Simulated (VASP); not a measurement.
# SnS2: GW quasiparticle gap, part 2 of 3

Wanted: how far GW moves the Kohn-Sham levels of SnS2. The cell is of the CdI2 type, one of the forms listed for this formula. The start joins lattice constants measured in a paper with the fractional positions of a database entry.

VASP 6.6.1, plane waves and PAW; the level of theory is named at each step.

So far, gap on the k-mesh (eV): step 3 (empty bands, functional PBE) 1.45.

## 4. evGW0

This step: evGW0 on PBE; plane waves and PAW (Sn_d_GW, S_GW) (VASP 6.6.1).

The lowest NBANDSGW levels in G are updated for four passes while W stays fixed, so the result depends less on the starting levels.

File INCAR:

```
SYSTEM = SnS2
PREC = Accurate
ENCUT = 300
ISMEAR = 0
SIGMA = 0.01
LREAL = .FALSE.
GGA = PE
NBANDS = 440
ALGO = EVGW0
NELMGW = 4
ENCUTGW = 200
NOMEGA = 48
PRECFOCK = Fast
NBANDSGW = 24
LWAVE = .FALSE.
LCHARG = .FALSE.
```

File POSCAR:

```
SnS2
1.0
    3.6456000000      0.0000000000      0.0000000000
   -1.8228000000      3.1571820000      0.0000000000
    0.0000000000      0.0000000000      5.8934000000
Sn S
1 2
Direct
    0.0000000000      0.0000000000      0.0000000000
    0.3333333300      0.6666666700      0.2521773073
    0.6666666700      0.3333333300      0.7478226927
```

File KPOINTS:

```
Automatic mesh
0
Gamma
6 6 4
0 0 0
```

PAW data sets: Sn_d_GW and S_GW (PBE family, release 64).

The run is started by

```sh
mpirun -np 8 vasp_std
```

Log:

```text
[banner, memory and clock lines left out]
running    8 mpi-ranks, on    1 nodes
[...]
|                                                                             |
|           W    W    AA    RRRRR   N    N  II  N    N   GGGG   !!!           |
|           W    W   A  A   R    R  NN   N  II  NN   N  G    G  !!!           |
|           W    W  A    A  R    R  N N  N  II  N N  N  G       !!!           |
|           W WW W  AAAAAA  RRRRR   N  N N  II  N  N N  G  GGG   !            |
|           WW  WW  A    A  R   R   N   NN  II  N   NN  G    G                |
|           W    W  A    A  R    R  N    N  II  N    N   GGGG   !!!           |
|                                                                             |
|     For optimal performance we recommend to set                             |
|       NCORE = 2 up to number-of-cores-per-socket                            |
|     NCORE specifies how many cores store one orbital (NPAR=cpu/NCORE).      |
|     This setting can greatly improve the performance of VASP for DFT.       |
|     The default, NCORE=1 might be grossly inefficient on modern             |
|     multi-core architectures or massively parallel machines. Do your        |
|     Unfortunately you need to use the default for GW and RPA                |
|     calculations (for HF NCORE is supported but not extensively tested      |
|     yet).                                                                   |
|                                                                             |

|                                                                             |
|           W    W    AA    RRRRR   N    N  II  N    N   GGGG   !!!           |
|           W    W   A  A   R    R  NN   N  II  NN   N  G    G  !!!           |
|           W    W  A    A  R    R  N N  N  II  N N  N  G       !!!           |
|           W WW W  AAAAAA  RRRRR   N  N N  II  N  N N  G  GGG   !            |
|           WW  WW  A    A  R   R   N   NN  II  N   NN  G    G                |
|           W    W  A    A  R    R  N    N  II  N    N   GGGG   !!!           |
|                                                                             |
|     The default for ENCUTGWSOFT is different in this version of VASP.       |
|     please manually set ENCUTGWSOFT =200 in the INCAR file.                 |
|                                                                             |

 LDA part: xc-table for (Slater+PW92), standard interpolation
 found WAVECAR, reading the header
 POSCAR, INCAR and KPOINTS ok, starting setup
[...]
reading WAVECAR
 the WAVECAR file was read successfully
 initial charge from wavefunction
 available memory per node:     88.36 GB, setting MAXMEM to     90481

 The Fermi energy was updated, please check that it is located mid-gap
[...]
NQ=  20    0.3333   -0.0000    0.5000,
|.........|.........|.........|.........|.........|.........|.........|.........
 performed      73464000 updates of chi_q(r,r)
 total number of BLAS operations     111326.87 Gflops
NQ=  21    0.5000   -0.0000    0.5000,
|.........|.........|.........|.........|.........|.........|.........|.........
 performed      76351000 updates of chi_q(r,r)
 total number of BLAS operations     115637.15 Gflops
NQ=  22    0.1667    0.1667    0.5000,
|.........|.........|.........|.........|.........|.........|.........|.........
 performed      80357000 updates of chi_q(r,r)
 total number of BLAS operations     121729.91 Gflops
NQ=  23    0.3333    0.1667    0.5000,
|.........|.........|.........|.........|.........|.........|.........|.........
 performed      84996000 updates of chi_q(r,r)
 total number of BLAS operations     128786.22 Gflops
NQ=  24    0.3333    0.3333    0.5000,
|.........|.........|.........|.........|.........|.........|.........|.........
 performed      87523000 updates of chi_q(r,r)
 total number of BLAS operations     132773.05 Gflops
 resolving degeneracies of screened two electron integrals

 calculate QP shifts <psi_nk| G(iteration)W_0 |psi_nk>: iteration 3
 allocating   6 responsefunctions rank=   464
 shmem allocating  48 responsefunctions rank=   464
 response function shared by NCSHMEM nodes    1
 Doing            6  frequencies on each core in blocks of           48
NQ=   1    0.0000    0.0000    0.0000,
|.........|.........|.........|.........|.........|.........|.........|.........
 performed       2105000 updates of chi_q(r,r)
 total number of BLAS operations       2901.05 Gflops
NQ=   2    0.1667    0.0000    0.0000,
|.........|.........|.........|.........|.........|.........|.........|.........
 performed       6111000 updates of chi_q(r,r)
 total number of BLAS operations       8744.87 Gflops
NQ=   3    0.3333   -0.0000    0.0000,
|.........|.........|.........|.........|.........|.........|.........|.........
 performed      10117000 updates of chi_q(r,r)
 total number of BLAS operations      14754.07 Gflops
NQ=   4    0.5000   -0.0000    0.0000,
|.........|.........|.........|.........|.........|.........|.........|.........
 performed      13004000 updates of chi_q(r,r)
 total number of BLAS operations      18984.90 Gflops
NQ=   5    0.1667    0.1667    0.0000,
|.........|.........|.........|.........|.........|.........|.........|.........
 performed      17010000 updates of chi_q(r,r)
 total number of BLAS operations      24966.37 Gflops
NQ=   6    0.3333    0.1667    0.0000,
|.........|.........|.........|.........|.........|.........|.........|.........
 performed      21649000 updates of chi_q(r,r)
 total number of BLAS operations      32218.23 Gflops
NQ=   7    0.3333    0.3333    0.0000,
|.........|.........|.........|.........|.........|.........|.........|.........
 performed      24176000 updates of chi_q(r,r)
 total number of BLAS operations      36098.04 Gflops
NQ=   8    0.0000    0.0000    0.2500,
|.........|.........|.........|.........|.........|.........|.........|.........
 performed      26703000 updates of chi_q(r,r)
 total number of BLAS operations      39907.30 Gflops
NQ=   9    0.1667    0.0000    0.2500,
|.........|.........|.........|.........|.........|.........|.........|.........
 performed      30709000 updates of chi_q(r,r)
 total number of BLAS operations      46028.04 Gflops
NQ=  10    0.0000    0.1667    0.2500,
[key lines of the parts left out:]
E-fermi :   4.4882
```

Elapsed: 1.5 h, on 8 MPI ranks of Intel Xeon Platinum 8375C at 2.90GHz (Ice Lake), shared host.

The run was cut off at its time limit.

More ranks or a longer limit would be the way on.

## 5. Orbitals for another starting point

This step: PBE; plane waves and PAW (Sn_d_GW, S_GW) (VASP 6.6.1).

A hybrid converges faster from good orbitals, so a cheap PBE run writes WAVECAR first.

File INCAR:

```
SYSTEM = SnS2
PREC = Accurate
ENCUT = 300
EDIFF = 1E-05
NELM = 100
ISMEAR = 0
SIGMA = 0.01
LREAL = .FALSE.
ALGO = Normal
GGA = PE
NBANDS = 19
LORBIT = 11
LWAVE = .TRUE.
LCHARG = .FALSE.
KPAR = 8
```

POSCAR is that of step 4.

KPOINTS is that of step 4.

The run is started by

```sh
mpirun -np 8 vasp_std
```

Log:

```text
[banner, memory and clock lines left out]
running    8 mpi-ranks, on    1 nodes
 distrk:  each k-point on    1 cores,    8 groups
 distr:  one band on    1 cores,    1 groups

 POSCAR found type information on POSCAR SnS
 POSCAR found :  2 types and       3 ions
 [... a notice as in an earlier step ...]

 LDA part: xc-table for (Slater+PW92), standard interpolation
 POSCAR, INCAR and KPOINTS ok, starting setup
 FFT: planning ... GRIDC
 FFT: planning ... GRID_SOFT
 FFT: planning ... GRID
 WAVECAR not read
 entering main loop
       N       E                     dE             d eps       ncg     rms          rms(c)
[... 10 cycles as in an earlier step ...]
DAV:  11    -0.131055836152E+02    0.50573E-05   -0.70093E-05  1356   0.818E-02
   1 F= -.13105584E+02 E0= -.13105584E+02  d E =-.338014E-28
 writing wavefunctions
```

The job ended after 3.6 s (8 MPI ranks; peak memory 1.3 GiB; 24 s of CPU time).

OUTCAR, selected parts (step 5):

```text
The static configuration has the point symmetry D_3d.

 Found     24 irreducible k-points:

   NELECT =      26.0000    total number of electrons

 E-fermi :   3.8378

 k-point     1 :       0.0000    0.0000    0.0000
  band No.  band energies     occupation
    ...
      9       3.1805      2.00000
     10       3.1805      2.00000
     11       3.4447      2.00000
     12       3.4447      2.00000
     13       3.7634      2.00000
     14       5.6845      0.00000
     15       7.4698      0.00000
     16       9.2306      0.00000
     17       9.2306      0.00000
     18      12.6641      0.00000
    ...

 k-point     2 :       0.1667    0.0000    0.0000
  band No.  band energies     occupation
    ...
      9       1.3108      2.00000
     10       2.4045      2.00000
     11       2.4238      2.00000
     12       3.6741      2.00000
     13       3.7314      2.00000
     14       6.6316      0.00000
     15       8.2633      0.00000
     16       9.2596      0.00000
     17       9.6855      0.00000
     18      11.6679      0.00000
    ...

  Total        1.1618194      1.1618192      0.6864772      0.0000000      0.0000000      0.0000000
  in kB       27.4419291     27.4419254     16.2144472      0.0000000      0.0000000      0.0000000
  external PRESSURE =      23.6994339 kB  Pullay stress =       0.0000000 kB

 POSITION                                       TOTAL-FORCE (eV/Angst)
 -----------------------------------------------------------------------------------
      0.00000      0.00000      0.00000        -0.000000      0.000000      0.000000
     -0.00000      2.10479      1.48618        -0.000000      0.000000      0.009103
      1.82280      1.05239      4.40722         0.000000      0.000000     -0.009103
 -----------------------------------------------------------------------------------
    total drift:                               -0.000000     -0.000000      0.000000

  FREE ENERGIE OF THE ION-ELECTRON SYSTEM (eV)
  ---------------------------------------------------
  free  energy   TOTEN  =       -13.1055836152 eV

  energy  without entropy=      -13.1055836152  energy(sigma->0) =      -13.10558362

 total charge
# of ion       s       p       d       f       tot
--------------------------------------------------
    1        0.978   0.973  10.231   0.051  12.233
    2        1.366   2.309   0.030   0.000   3.705
    3        1.366   2.309   0.030   0.000   3.705
--------------------------------------------------
tot          3.711   5.591  10.292   0.051  19.644

[... 8 parts as in an earlier step ...]

[... 5 further parts left out ...]
```

Numbers from this step:

```
Fermi energy      : 3.838 eV
pressure          : 2.370 GPa
gap on the k-mesh : 1.448 eV
```

The run ends at a pressure of 2.37 GPa, with forces up to 0.0091 eV/Å.

## 6. Another starting point

This step: HSE06; plane waves and PAW (Sn_d_GW, S_GW) (VASP 6.6.1).

To see how much the result owes to its start, the ground state is made again with HSE06. A small SIGMA keeps every occupation at zero or full.

File INCAR:

```
SYSTEM = SnS2
PREC = Accurate
ENCUT = 300
EDIFF = 1E-08
NELM = 100
ISMEAR = 0
SIGMA = 0.01
LREAL = .FALSE.
ALGO = Normal
LHFCALC = .TRUE.
AEXX = 0.25
GGA = PE
HFSCREEN = 0.2
LASPH = .TRUE.
NBANDS = 19
PRECFOCK = Fast
LORBIT = 11
LWAVE = .TRUE.
LCHARG = .FALSE.
KPAR = 8
```

POSCAR is that of step 5.

KPOINTS is that of step 5.

The WAVECAR or CHGCAR of an earlier step is read.

The run is started by

```sh
mpirun -np 8 vasp_std
```

Log:

```text
[banner, memory and clock lines left out]
running    8 mpi-ranks, on    1 nodes
 distrk:  each k-point on    1 cores,    8 groups
 distr:  one band on    1 cores,    1 groups

 POSCAR found type information on POSCAR SnS
 POSCAR found :  2 types and       3 ions
 [... a notice as in an earlier step ...]

 LDA part: xc-table for (Slater+PW92), standard interpolation
 found WAVECAR, reading the header
 POSCAR, INCAR and KPOINTS ok, starting setup
 FFT: planning ... GRIDC
 FFT: planning ... GRID_SOFT
 FFT: planning ... GRID
 reading WAVECAR
 the WAVECAR file was read successfully
 initial charge from wavefunction
 entering main loop
       N       E                     dE             d eps       ncg     rms          rms(c)
DAV:   1    -0.161538424681E+02   -0.16154E+02   -0.52134E-01  1230   0.136E+01    0.664E-01
DAV:   2    -0.161615959319E+02   -0.77535E-02   -0.35421E-02  1352   0.163E+00    0.601E-01
DAV:   3    -0.161604250280E+02    0.11709E-02   -0.37420E-03  1520   0.884E-01    0.405E-01
DAV:   4    -0.161599883485E+02    0.43668E-03   -0.49126E-04  1240   0.465E-01    0.256E-01
DAV:   5    -0.161598359423E+02    0.15241E-03   -0.94967E-05  1170   0.222E-01    0.155E-01
DAV:   6    -0.161597846138E+02    0.51328E-04   -0.37429E-05  1333   0.107E-01    0.930E-02
DAV:   7    -0.161597692149E+02    0.15399E-04   -0.12106E-05  1400   0.506E-02    0.553E-02
DAV:   8    -0.161597643613E+02    0.48536E-05   -0.29454E-06  1445   0.275E-02    0.333E-02
DAV:   9    -0.161597628683E+02    0.14930E-05   -0.80326E-07  1437   0.158E-02    0.202E-02
DAV:  10    -0.161597624440E+02    0.42426E-06   -0.24951E-07  1440   0.880E-03    0.122E-02
DAV:  11    -0.161597623636E+02    0.80452E-07   -0.80470E-08  1440   0.476E-03    0.737E-03
DAV:  12    -0.161597623590E+02    0.45461E-08   -0.23978E-08  1022   0.263E-03
   1 F= -.16159762E+02 E0= -.16159762E+02  d E =-.184895E-20
 writing wavefunctions
```

Elapsed: 5.2 min, on 8 MPI ranks; peak memory 2 GiB.

Parts of OUTCAR (step 6):

```text
   k-points           NKPTS =     24   k-points in BZ     NKDIM =    144   number of bands    NBANDS=     19

   NELECT =      26.0000    total number of electrons

  exchange ACFDT corr.  =         0.00000000  see jH, gK, PRB 81, 115126

 E-fermi :   3.1665

 k-point     1 :       0.0000    0.0000    0.0000
  band No.  band energies     occupation
    ...
      9       2.5216      2.00000
     10       2.5216      2.00000
     11       2.8341      2.00000
     12       2.8341      2.00000
     13       3.1052      2.00000
     14       6.0125      0.00000
     15       7.8115      0.00000
     16       9.7359      0.00000
     17       9.7359      0.00000
     18      13.2085      0.00000
    ...

 POSITION                                       TOTAL-FORCE (eV/Angst)
 -----------------------------------------------------------------------------------
      0.00000      0.00000      0.00000        -0.000000      0.000000     -0.000000
     -0.00000      2.10479      1.48618         0.000000     -0.000000     -0.496812
      1.82280      1.05239      4.40722        -0.000000      0.000000      0.496812
 -----------------------------------------------------------------------------------
    total drift:                               -0.000000      0.000000      0.000042

  FREE ENERGIE OF THE ION-ELECTRON SYSTEM (eV)
  ---------------------------------------------------
  free  energy   TOTEN  =       -16.1597623590 eV

  energy  without entropy=      -16.1597623590  energy(sigma->0) =      -16.15976236

[... 7 parts as in an earlier step ...]

[... 9 further parts left out ...]
```

The PAW data sets were made with PBE, which is usual practice but a small mismatch for other functionals.

This step gave:

```
free energy (TOTEN)            : -16.16 eV
Fermi energy                   : 3.167 eV
gap on the k-mesh              : 2.339 eV
least direct gap on the k-mesh : 2.749 eV
```

## 7. Empty bands, functional HSE06

ALGO = Exact makes the empty bands from the converged ground state in one step. LOPTICS writes the k-derivatives of the orbitals (WAVEDER), which give the long-wavelength limit of the screening.

File INCAR:

```
SYSTEM = SnS2
PREC = Accurate
ENCUT = 300
ISMEAR = 0
SIGMA = 0.01
LREAL = .FALSE.
LHFCALC = .TRUE.
AEXX = 0.25
GGA = PE
HFSCREEN = 0.2
LASPH = .TRUE.
NBANDS = 440
PRECFOCK = Fast
ALGO = Exact
NELM = 1
LWAVE = .TRUE.
LCHARG = .FALSE.
LOPTICS = .TRUE.
NEDOS = 1000
CSHIFT = 0.1
```

POSCAR is that of step 6.

KPOINTS is that of step 6.

The run starts from files that an earlier step left in the folder.

The run is started by

```sh
mpirun -np 8 vasp_std
```

Log:

```text
[... set-up lines as in an earlier step ...]
 entering main loop
       N       E                     dE             d eps       ncg     rms          rms(c)
DIA:   1    -0.161597624293E+02   -0.16160E+02    0.00000E+00     0   0.000E+00
   1 F= -.16159762E+02 E0= -.16159762E+02  d E =-.289653E-12
 writing wavefunctions
 optical routines
 imaginary and real dielectric function
 recalculating local potential from charge density
 direction            1
 direction            2
 direction            3
```

Elapsed: 25 min, on 8 MPI ranks; peak memory 2.6 GiB.

From OUTCAR (step 7):

```text
 POSITION                                       TOTAL-FORCE (eV/Angst)
 -----------------------------------------------------------------------------------
      0.00000      0.00000      0.00000         0.000000      0.000000     -0.000000
     -0.00000      2.10479      1.48618         0.000000      0.000000     -0.496843
      1.82280      1.05239      4.40722        -0.000000     -0.000000      0.496843
 -----------------------------------------------------------------------------------
    total drift:                               -0.000001      0.000002      0.000157

  FREE ENERGIE OF THE ION-ELECTRON SYSTEM (eV)
  ---------------------------------------------------
  free  energy   TOTEN  =       -16.1597624293 eV

  energy  without entropy=      -16.1597624293  energy(sigma->0) =      -16.15976243

[... 1 part as in an earlier step ...]

[... 2 further parts left out ...]
[key lines of the parts left out:]
E-fermi :   3.1485
```

[end of part 2 of 3]

[Lines on the potential files, build, host, timing and source positions are cut from VASP's logs without a mark.]

[Logs are printed without paths, hosts, clocks, repeated set-up lines and the standing remarks that a program may print on its own settings, such as how far it seeks lower states.]

[Hosts, paths, dates, database ids (printed as entryN), source tags and the programs' standing remarks are cut or masked in the printed files.]

[Pressures printed for these runs are not shown converged in the cutoff: they can be off by several GPa and have the wrong sign.]

[In band tables of VASP the shares of atoms and orbitals are scaled to a sum of 1 inside the atoms' spheres.]
